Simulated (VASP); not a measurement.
Crystal: HfH3.

```
Hf H
1.0
    -1.52651    1.52651    3.03403
     1.52651   -1.52651    3.03403
     1.52651    1.52651   -3.03403
Hf H
1 3
Direct
  0.00000 0.00000 0.00000
  0.75000 0.25000 0.50000
  0.25000 0.75000 0.50000
  0.50000 0.50000 0.00000
```

- Program: VASP 6.6.1
- Task: relaxation of cell and atoms
- Functional: PBEsol
- Potentials or basis: VASP PAW PBE potentials, release 64 (Hf_pv, H)
- Cutoff: 500 eV
- k mesh: 8 × 8 × 8
- Occupations: fermi-dirac, width 0.05 eV
- Spin: no spin polarisation

At the start: pressure -4.8 GPa; volume 7.07 Å³/atom.

Q: Where does the relaxation end?

A: Over 5 steps the energy falls by 6.3 meV/atom and the volume is 6.80 Å³/atom (-3.9 %); space group I4/mmm (No. 139, to 0.1 Å) before and after.

Step by step:
| step | energy change (eV) | largest force (eV/Å) | pressure (GPa) | volume (Å³) |
| --- | --- | --- | --- | --- |
| 1 | 0.0000 | 0.0000 | -4.80 | 28.28 |
| 2 | -0.0190 | 0.0000 | -0.67 | 27.42 |
| 3 | -0.0201 | 0.0000 | 0.66 | 27.17 |
| 4 | -0.0235 | 0.0000 | 0.31 | 27.18 |
| 5 | -0.0251 | 0.0000 | -0.30 | 27.19 |

Final structure:
```
Hf H
1.0
    -1.52623    1.52623    2.91799
     1.52623   -1.52623    2.91799
     1.52623    1.52623   -2.91799
Hf H
1 3
Cartesian
  0.0000 0.0000 0.0000
  0.0000 1.5262 1.4590
  1.5262 0.0000 1.4590
  0.0000 0.0000 2.9180
```

Caveat: the PAW data sets were made with another functional, which shifts forces and pressure a little; an odd number of electrons without spin polarisation forces a metal; a magnetic or distorted state may lie lower.

Time and hardware: the PBEsol cell relaxation behind this (4 atoms in its input) took 33 s on one MPI rank of Intel Xeon 8481C. Launch command: `mpirun -np 1 vasp_std > vasp.out`. The host was shared with other jobs.
